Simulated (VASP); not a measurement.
# YSb: energy along a vibration (SMASS = -2)

YSb, R3m (no. 160), 2 atoms in the cell. R2SCAN, energy along a line of displacements; PAW potentials Sb, Y_sv (PBE set).

Mode: optical mode at Gamma along [111]; Step along the mode (Å): 0.02.

## Input

INCAR:
```
  METAGGA = R2SCAN
  LMIXTAU = T
  PREC = Accurate
  ENCUT = 310
  EDIFF = 1E-7
  ALGO = Normal
  LREAL = F
  LASPH = T
  ISMEAR = 0
  SIGMA = 0.03
  ISYM = 0
  LWAVE = F
  LCHARG = F
  IBRION = 0
  SMASS = -2
  POTIM = 1
  NSW = 9
  NELMIN = 4
  KPAR = 2
```

KPOINTS:
```
Automatic mesh
0
Gamma
  7 7 7
  0 0 0
```

POSCAR:
```
YSb
1.0
    0.0000000000      3.0950000000      3.0950000000
    3.0950000000      0.0000000000      3.0950000000
    3.0950000000      3.0950000000      0.0000000000
Sb Y
1 1
Direct
   -0.0031490161     -0.0031490161     -0.0031490161
    0.5043126998      0.5043126998      0.5043126998

    0.0048731024   0.0048731024   0.0048731024
   -0.0066739030  -0.0066739030  -0.0066739030
```

Commands:
```
cat potpaw_PBE.64/Sb/POTCAR potpaw_PBE.64/Y_sv/POTCAR > POTCAR
mpirun -np 2 vasp_std > vasp.out
```

## Result

- Harmonic frequency (THz, negative if unstable): 4.93
- Force constant (eV/Å²): 5.11
- Cubic term (eV/Å³): 0.0
- Quartic term (eV/Å⁴): -13

Energy along the mode:

| Displacement (Å) | Energy (meV) |
|---|---|
| -0.080 | 15.852 |
| -0.060 | 9.042 |
| -0.040 | 4.067 |
| -0.020 | 1.024 |
| 0.000 | 0.000 |
| 0.020 | 1.024 |
| 0.040 | 4.068 |
| 0.060 | 9.042 |
| 0.080 | 15.852 |

OSZICAR:
```
N       E                     dE             d eps       ncg     rms          rms(c)
DAV:   1    -0.891340529063E+00   -0.89134E+00   -0.58102E+03  4192   0.806E+02
DAV:   2    -0.485552444057E+02   -0.47664E+02   -0.45188E+02  5076   0.186E+02
DAV:   3    -0.527362803955E+02   -0.41810E+01   -0.41225E+01  7700   0.377E+01
DAV:   4    -0.528327533750E+02   -0.96473E-01   -0.96296E-01  5248   0.623E+00
DAV:   5    -0.528348631016E+02   -0.21097E-02   -0.21095E-02  6028   0.841E-01    0.256E+01
DAV:   6    -0.484033265403E+02    0.44315E+01   -0.27363E+00  5380   0.113E+01    0.192E+01
DAV:   7    -0.498594710055E+02   -0.14561E+01   -0.27448E+00  7428   0.102E+01    0.272E+00
DAV:   8    -0.486992726465E+02    0.11602E+01   -0.13433E+00  7108   0.778E+00    0.380E+00
DAV:   9    -0.487216324641E+02   -0.22360E-01   -0.57264E-01  4776   0.643E+00    0.431E+00
DAV:  10    -0.487597329026E+02   -0.38100E-01   -0.12263E-01  4392   0.327E+00    0.813E-01
DAV:  11    -0.487614800248E+02   -0.17471E-02   -0.67400E-03  5896   0.639E-01    0.743E-01
DAV:  12    -0.487684439093E+02   -0.69639E-02   -0.27431E-03  4740   0.434E-01    0.399E-01
[... left out ...]
[... last step whole ...]
       N       E                     dE             d eps       ncg     rms          rms(c)
DAV:   1    -0.487686107828E+02    0.68108E-02   -0.11382E-04  7836   0.325E+00    0.207E-02
DAV:   2    -0.487686107769E+02    0.59176E-08   -0.10509E-05  4540   0.286E-02    0.169E-02
DAV:   3    -0.487686070874E+02    0.36895E-05   -0.78028E-06  4520   0.286E-02    0.637E-03
DAV:   4    -0.487686008757E+02    0.62117E-05   -0.14229E-05  4316   0.477E-02    0.439E-03
DAV:   5    -0.487686111754E+02   -0.10300E-04   -0.49042E-06  4328   0.287E-02    0.808E-04
DAV:   6    -0.487686111338E+02    0.41629E-07   -0.16168E-07  3592   0.391E-03
      9 T=  8240. E= -.47703500E+02 F= -.48768611E+02 E0= -.48768448E+02  EK= 0.10651E+01 SP= 0.00E+00 SK= 0.00E+00
```

Limits: NELMIN = 4 forces that many electronic steps, so a loose EDIFF looks better here than it is.

VASP 6.6.1 took 1255 s on 2 cores (AMD EPYC 7R43 (Zen 3)), a shared host.
